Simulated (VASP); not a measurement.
# Si32As (a cell with a defect) in VASP: notebook

Runs on Si32As (a cell with a defect). Level: PBE. Tasks: single point.

All numbers are computed with VASP 6.6.1; they aren't measurements. Logs are shortened: lines on timing, memory, paths and dates and some standing lists are left out, and cuts for length are marked.

## (1) The cell of the first run

The cell holds a defect, 33 atoms: a = 9.474 Å, b = 9.474 Å, c = 9.474 Å, α = 109.47°, β = 109.47°, γ = 109.47°.

## (2) Single point, PBE, collinear spin

Input file INCAR:

```
SYSTEM = Si32As
  PREC = Accurate
  ENCUT = 400
  EDIFF = 1E-6
  ISMEAR = -1
  SIGMA = 0.01
  LREAL = Auto
  LASPH = .TRUE.
  NELM = 200
  ALGO = Normal
  ISIF = 2
  LWAVE = .FALSE.
  LCHARG = .FALSE.
  ISPIN = 2
  MAGMOM = 0.03 0.01 0.01 0.01 0 0.01 0.01 0.01 0.03 0.01 0.01 0.01 0 0.01 0 0.01 0.01 0.02 0.01 0.02 0.01 0.01 0.01 0.02 0.01 0.03 0.06 0.01 0.01 0.02 0.01 0.03 0.01
  LORBIT = 11
  NUPDOWN = 1.0
  GGA = PE
  NBANDS = 92
  GGA_COMPAT = .FALSE.
```

Input file KPOINTS:

```
Automatic mesh
0
G
  1 1 1
  0 0 0
```

Input file POSCAR:

```
Si32As
1.0
   -5.4700139511      5.4700139511      5.4700139511
    5.4700139511     -5.4700139511      5.4700139511
    5.4700139511      5.4700139511     -5.4700139511
Si As
32 1
Direct
   -0.0035535282      0.0013418322      0.2497419484
   -0.0046186373      0.2485826326     -0.0034577643
   -0.0108474081      0.5008121982      0.7488430594
   -0.0038010931      0.7500914759      0.4955949137
    0.2516314672      0.0024090677     -0.0010502204
    0.2449507983      0.2526274333      0.7455688380
    0.2303763078      0.5007466707      0.4969247862
    0.2476444454      0.7531243764      0.2488283702
    0.4958864829      0.0000453078      0.7492470115
    0.4946115678      0.2384800084      0.4964289194
    0.4957294637      0.5009516973      0.2161884348
    0.4930755605      0.7490099195     -0.0062340940
    0.7500874684     -0.0005754474      0.4974204625
    0.7470030970      0.2516784649      0.2463917865
    0.7496245421      0.5007534437     -0.0107918810
    0.7572208727      0.7632765385      0.7586540630
   -0.0010291796      0.0004544008      0.4983960440
   -0.0060541221      0.2474281642      0.2450153580
   -0.0010367045      0.5008525093     -0.0017146778
    0.0016449392      0.7548956750      0.7502187242
    0.2425600047      0.0000137869      0.2438724115
    0.2414020598      0.2450207639     -0.0094380346
    0.2365845463      0.5007964776      0.7483651457
    0.2472795901      0.7540885329      0.4983692313
    0.4994290133      0.0012538127     -0.0010989042
    0.4951711801      0.2502118094      0.7485740742
    0.4770217798      0.5006940863      0.6519029872
    0.4972644676      0.7568006041      0.2464475563
    0.7434088962      0.0016777633      0.7446860550
    0.7474008408      0.2468671013      0.4961356858
    0.7518143484      0.5008866518      0.2368641950
    0.7454329444      0.7510761411     -0.0013013006
    0.6345381071      0.5010662249      0.4726169716
```

Potentials or basis: VASP PAW PBE potentials, release 64 (Si, As).

Launch:

```
$ cat potpaw_PBE.64/Si/POTCAR potpaw_PBE.64/As/POTCAR > POTCAR
$ mpirun -np 1 vasp_gam > vasp.out
```

OUTCAR:

```text
SYSTEM = Si32As
   PREC = Accurate
   ENCUT = 400
   EDIFF = 1E-6
   ISMEAR = -1
   LREAL = Auto
   LASPH = .TRUE.
   NELM = 200
   ISIF = 2
   ISPIN = 2
   LORBIT = 11
   NUPDOWN = 1.0
   GGA = PE

 ion  position               nearest neighbor table
   1  0.996  0.001  0.250-  17 2.35  18 2.35  21 2.35  32 2.38
   2  0.995  0.249  0.997-  22 2.36  18 2.36  29 2.37  19 2.37
   3  0.989  0.501  0.749-  19 2.33  23 2.35  30 2.37  20 2.37
   4  0.996  0.750  0.496-  17 2.35  24 2.36  31 2.38  20 2.38
   5  0.252  0.002  0.999-  25 2.35  20 2.36  21 2.36  22 2.36
   6  0.245  0.253  0.746-  17 2.35  22 2.36  26 2.37  23 2.37
   7  0.230  0.501  0.497-  27 2.31  18 2.35  24 2.35  23 2.36
   8  0.248  0.753  0.249-  28 2.36  24 2.36  21 2.37  19 2.37
   9  0.496  0.000  0.749-  25 2.35  24 2.35  29 2.35  26 2.37
  10  0.495  0.238  0.496-  21 2.35  26 2.35  30 2.37  27 2.52  33 2.52
  11  0.496  0.501  0.216-  28 2.34  22 2.34  33 2.35  31 2.37
  12  0.493  0.749  0.994-  25 2.35  28 2.36  32 2.37  23 2.37
  13  0.750  0.999  0.497-  17 2.35  30 2.36  29 2.36  28 2.36
  14  0.747  0.252  0.246-  25 2.35  18 2.36  31 2.38  30 2.38
  15  0.750  0.501  0.989-  19 2.33  31 2.34  26 2.36  32 2.36
  16  0.757  0.763  0.759-  29 2.35  32 2.35  20 2.37  33 2.52  27 2.53
  17  0.999  0.000  0.498-   1 2.35  13 2.35   6 2.35   4 2.35
  18  0.994  0.247  0.245-   7 2.35   1 2.35  14 2.36   2 2.36
  19  0.999  0.501  0.998-   3 2.33  15 2.33   2 2.37   8 2.37
  20  0.002  0.755  0.750-   5 2.36   3 2.37  16 2.37   4 2.38  33 2.98
  21  0.243  0.000  0.244-  10 2.35   1 2.35   5 2.36   8 2.37
  22  0.241  0.245  0.991-  11 2.34   6 2.36   5 2.36   2 2.36
  23  0.237  0.501  0.748-   3 2.35   7 2.36   6 2.37  12 2.37  27 2.72
  24  0.247  0.754  0.498-   7 2.35   9 2.35   4 2.36   8 2.36
  25  0.499  0.001  0.999-   9 2.35   5 2.35  12 2.35  14 2.35
  26  0.495  0.250  0.749-  10 2.35  15 2.36   6 2.37   9 2.37  27 2.85
  27  0.477  0.501  0.652-   7 2.31  10 2.52  16 2.53  33 2.61  23 2.72  32 2.85  26 2.85
  28  0.497  0.757  0.246-  11 2.34  12 2.36  13 2.36   8 2.36
  29  0.743  0.002  0.745-  16 2.35   9 2.35  13 2.36   2 2.37
  30  0.747  0.247  0.496-  13 2.36   3 2.37  10 2.37  14 2.38  33 2.98
  31  0.752  0.501  0.237-  15 2.34  11 2.37   4 2.38  14 2.38  33 2.81
  32  0.745  0.751  0.999-  16 2.35  15 2.36  12 2.37   1 2.38  27 2.85
  33  0.635  0.501  0.473-  11 2.35  16 2.52  10 2.52  27 2.61  31 2.81  20 2.98  30 2.98

  LATTYP: Found a body centered cubic cell.
 ALAT       =    10.9400279022

  Lattice vectors:

 A1 = (  -5.4700139511,   5.4700139511,   5.4700139511)
 A2 = (   5.4700139511,  -5.4700139511,   5.4700139511)
 A3 = (   5.4700139511,   5.4700139511,  -5.4700139511)

Analysis of symmetry for initial positions (statically):
=====================================================================
 Subroutine PRICEL returns:
 Original cell was already a primitive cell.

 Routine SETGRP: Setting up the symmetry group for a
 body centered cubic supercell.

 Subroutine GETGRP returns: Found  1 space group operations
 (whereof  1 operations were pure point group operations)
 out of a pool of 48 trial point group operations.

The static configuration has the point symmetry C_1 .

Analysis of symmetry for dynamics (positions and initial velocities):
=====================================================================
 Subroutine PRICEL returns:
 Original cell was already a primitive cell.

 Routine SETGRP: Setting up the symmetry group for a
 body centered cubic supercell.

 Subroutine GETGRP returns: Found  1 space group operations
 (whereof  1 operations were pure point group operations)
 out of a pool of 48 trial point group operations.

The dynamic configuration has the point symmetry C_1 .

Analysis of structural, dynamic, and magnetic symmetry:
=====================================================================
 Subroutine PRICEL returns:
 Original cell was already a primitive cell.

 Routine SETGRP: Setting up the symmetry group for a
 body centered cubic supercell.

 Subroutine GETGRP returns: Found  1 space group operations
 (whereof  1 operations were pure point group operations)
 out of a pool of 48 trial point group operations.

The overall configuration has the point symmetry C_1 .

 Subroutine INISYM returns: Found  1 space group operations
 (whereof  1 operations are pure point group operations),
 and found     1 'primitive' translations

[... 119 lines left out ...]
   ions per type =              32   1
   NGX,Y,Z   is equivalent  to a cutoff of  11.23, 11.23, 11.23 a.u.
   NGXF,Y,Z  is equivalent  to a cutoff of  22.46, 22.46, 22.46 a.u.
 SYSTEM =  Si32As
   PREC   = accura    normal or accurate (medium, high low for compatibility)
   ISTART =      0    job   : 0-new  1-cont  2-samecut
   ICHARG =      2    charge: 1-file 2-atom 10-const
   ISPIN  =      2    spin polarized calculation?
   LNONCOLLINEAR =      F non collinear calculations
   LSORBIT =      F    spin-orbit coupling
   LASPH  =      T    aspherical Exc in radial PAW
   ENCUT  =  400.0 eV  29.40 Ry    5.42 a.u.  15.45 15.45 15.45*2*pi/ulx,y,z
   NELM   =    200;   NELMIN=  2; NELMDL= -5     # of ELM steps
   EDIFF  = 0.1E-05   stopping-criterion for ELM
   LREAL  =      T    real-space projection
   EDIFFG = 0.1E-04   stopping-criterion for IOM
   NSW    =      0    number of steps for IOM
   IBRION =     -1    ionic relax: 0-MD 1-quasi-New 2-CG
   NFREE  =      0    steps in history (QN), initial steepest desc. (CG)
   ISIF   =      2    stress and relaxation
   ISYM   =      2    0-nonsym 1-usesym 2-fastsym
   POTIM  = 0.5000    time-step for ionic-motion
   TEBEG  =    0.0;   TEEND  =   0.0 temperature during run
   PSTRESS=    0.0 pullay stress
   NELECT =     133.0000    total number of electrons
   NUPDOWN=       1.0000    fix difference up-down
   EMIN   =  10.00;   EMAX   =-10.00  energy-range for DOS
   EFERMI =   0.00;   METHOD = LEGACY
   ISMEAR =    -1;   SIGMA  =   0.01  broadening in eV -4-tet -1-fermi 0-gaus
   EFERMI_NEDOS =   21; number of points for ismear=-14 and -15
   IALGO  =     38    algorithm
   IMIX   =      4    mixing-type and parameters
     AMIX     =   0.40;   BMIX     =  1.00
     AMIX_MAG =   1.60;   BMIX_MAG =  1.00
  volume/ion in A,a.u.               =      19.84       133.88
  Fermi-wavevector in a.u.,A,eV,Ry     =   0.962388  1.818650 12.601594  0.926191
  Thomas-Fermi vector in A             =   2.091843
   LORBIT       =     11    0 simple, 1 ext, 2 COOP (PROOUT), +10 PAW based schemes
   GGA     = PE    functional components
   LHFCALC =     F    Hartree Fock is set to
   AEXX    =    0.0000 exact exchange contribution
   IVDW    =     0    specifies the selected vdW correction
   LEPSILON=     F    determine dielectric tensor
   LRPA    =     F    only Hartree local field effects (RPA)
 spin polarized calculation
  energy-cutoff  :      400.00
  volume of cell :      654.67
 maximum number of plane-waves:      5997
 NGX is ok and might be reduce to    64
   NGX = 31   NGY = 31   NGZ = 31

 number of electron     132.9999999 magnetization       0.9999906

 Free energy of the ion-electron system (eV)
  ---------------------------------------------------
  ext. energy  EPLUGINS =         0.00000000
  ---------------------------------------------------
  free energy    TOTEN  =      -171.91998828 eV

  energy without entropy =     -171.91372961  energy(sigma->0) =     -171.91685895

 E-fermi :   5.8874     XC(G=0):  -9.4781

 val. band max:        5.8648506601   @ k =   0.0000   0.0000   0.0000
 cond. band min:       5.9100380532   @ k =   0.0000   0.0000   0.0000
 fundamental gap:      0.0451873931
 Fermi energy:         6.0709656064

 spin component 1

 k-point     1 :       0.0000    0.0000    0.0000
  band No.  band energies     occupation
      1      -6.9933      1.00000
      2      -5.5659      1.00000
      3      -4.7529      1.00000
      4      -4.3212      1.00000
      5      -4.2512      1.00000
      6      -4.1663      1.00000
[... 70 lines left out ...]
     77       8.0037      0.00000
     78       8.1593      0.00000
 Fermi energy:         5.8874444030

 spin component 2

 k-point     1 :       0.0000    0.0000    0.0000
  band No.  band energies     occupation
      1      -6.9563      1.00000
      2      -5.5352      1.00000
      3      -4.6986      1.00000
      4      -4.2780      1.00000
      5      -4.2265      1.00000
      6      -4.1343      1.00000
[... 70 lines left out ...]
     77       8.0268      0.00000
     78       8.1854      0.00000
 [bands above 78 left out]

------------------------ aborting loop because EDIFF is reached ----------------------------------------

  FORCE on cell =-STRESS in cart. coord.  units (eV):
  Direction    XX          YY          ZZ          XY          YZ          ZX
  --------------------------------------------------------------------------------------
  -------------------------------------------------------------------------------------
  Total        8.3619025      7.4408411      8.3152646      0.5659419     -0.6112479     -4.4643459
  in kB       20.4639934     18.2098898     20.3498571      1.3850235     -1.4959005    -10.9255454
  external PRESSURE =      19.6745801 kB  Pullay stress =       0.0000000 kB

 VOLUME and BASIS-vectors are now :
 -----------------------------------------------------------------------------
  energy-cutoff  :      400.00
  volume of cell :      654.67
      direct lattice vectors                 reciprocal lattice vectors
    -5.470013951  5.470013951  5.470013951     0.000000000  0.091407445  0.091407445
     5.470013951 -5.470013951  5.470013951     0.091407445  0.000000000  0.091407445
     5.470013951  5.470013951 -5.470013951     0.091407445  0.091407445  0.000000000

 POSITION                                       TOTAL-FORCE (eV/Angst)
 -----------------------------------------------------------------------------------
     -4.07714      6.80933      4.09182         0.181943      0.139039      0.186180
      1.36610      9.53610      1.35340         0.033524     -0.024070      0.023465
      1.42495      6.76741      4.05395         0.091985      0.362084     -0.090061
      1.36470      4.05712      6.84132         0.030450     -0.091861     -0.005584
      4.10102      6.82752     -4.07466         0.108257      0.174348      0.122228
      4.12026      4.03628     -1.35651         0.034952     -0.096328     -0.046141
[... 25 lines left out ...]
      5.49376      5.43203      2.72303        -0.089725     -0.424614      0.012017
      1.85513      3.31531      3.62655        -0.012234     -0.114326      0.010771
 -----------------------------------------------------------------------------------
    total drift:                               -0.008509      0.019663      0.004584

  FREE ENERGIE OF THE ION-ELECTRON SYSTEM (eV)
  ---------------------------------------------------
  free  energy   TOTEN  =      -171.9199882816 eV

  energy  without entropy=     -171.9137296117  energy(sigma->0) =     -171.91685895

 total charge

# of ion       s       p       d       tot
------------------------------------------
    1        0.754   0.938   0.000   1.691
    2        0.746   0.932   0.000   1.678
    3        0.746   0.945   0.000   1.691
    4        0.746   0.927   0.000   1.673
    5        0.745   0.953   0.000   1.698
    6        0.746   0.927   0.000   1.673
[... 25 lines left out ...]
   32        0.755   0.913   0.000   1.668
   33        1.277   1.463   0.062   2.802
--------------------------------------------------
tot         25.216  31.187   0.062  56.465

 magnetization (x)

# of ion       s       p       d       tot
------------------------------------------
    1        0.002   0.026   0.000   0.028
    2       -0.000   0.006   0.000   0.006
    3        0.000   0.010   0.000   0.010
    4       -0.000   0.005   0.000   0.004
    5       -0.000   0.000   0.000   0.000
    6        0.001   0.007   0.000   0.008
[... 25 lines left out ...]
   32        0.009   0.014   0.000   0.022
   33        0.001   0.015   0.002   0.017
--------------------------------------------------
tot          0.056   0.277   0.002   0.334
```

Wall time 4.2 min (1 thread of Intel Xeon 8481C, shared host); peak memory 0.72 GiB.

Results:

| Item | Value |
| --- | --- |
| Free energy | -171.9200 eV |
| Pressure | 2.0 GPa |
| Largest force | 0.521 eV/Å |
| Net moment | 1.00 μB per cell |
| Site moments | Si +0.03, +0.01, +0.00, -0.00, +0.02, +0.06 (each value once); As +0.02 μB |
| Valence electrons inside the program's atomic spheres | Si 1.69, 1.68, 1.67, 1.70, 1.64, 1.63 (each value once); As 2.80 |

Forces on the atoms (eV/Å):
```
Si   0.182  0.139  0.186
Si   0.034 -0.024  0.023
Si   0.092  0.362 -0.090
Si   0.030 -0.092 -0.006
Si   0.108  0.174  0.122
Si   0.035 -0.096 -0.046
Si  -0.159  0.084  0.165
Si  -0.024 -0.021 -0.030
Si  -0.187  0.142 -0.180
Si  -0.316 -0.060 -0.208
Si   0.181 -0.180 -0.186
Si   0.053 -0.101 -0.035
Si  -0.121  0.172 -0.109
Si   0.005 -0.091 -0.027
Si  -0.031  0.520  0.031
Si   0.210 -0.056  0.322
Si  -0.046  0.285 -0.036
Si   0.000 -0.226  0.095
Si  -0.010  0.093  0.012
Si   0.085 -0.321  0.006
Si   0.061  0.216  0.081
Si   0.071 -0.131  0.093
Si   0.333  0.205 -0.338
Si  -0.097 -0.228 -0.002
Si   0.039  0.287  0.048
Si  -0.014 -0.422  0.084
Si  -0.014 -0.116  0.021
Si  -0.095 -0.131 -0.073
Si  -0.086  0.219 -0.065
Si  -0.009 -0.322 -0.083
Si  -0.208  0.257  0.203
Si  -0.090 -0.425  0.012
As  -0.012 -0.114  0.011
```

Caveat: the k points lie up to 0.81 Å⁻¹ apart, too coarse for converged energies, forces and pressures; the total moment is fixed, so each spin has its own Fermi level and the state may be an excited one.

(Continued in part 2 of 2.)
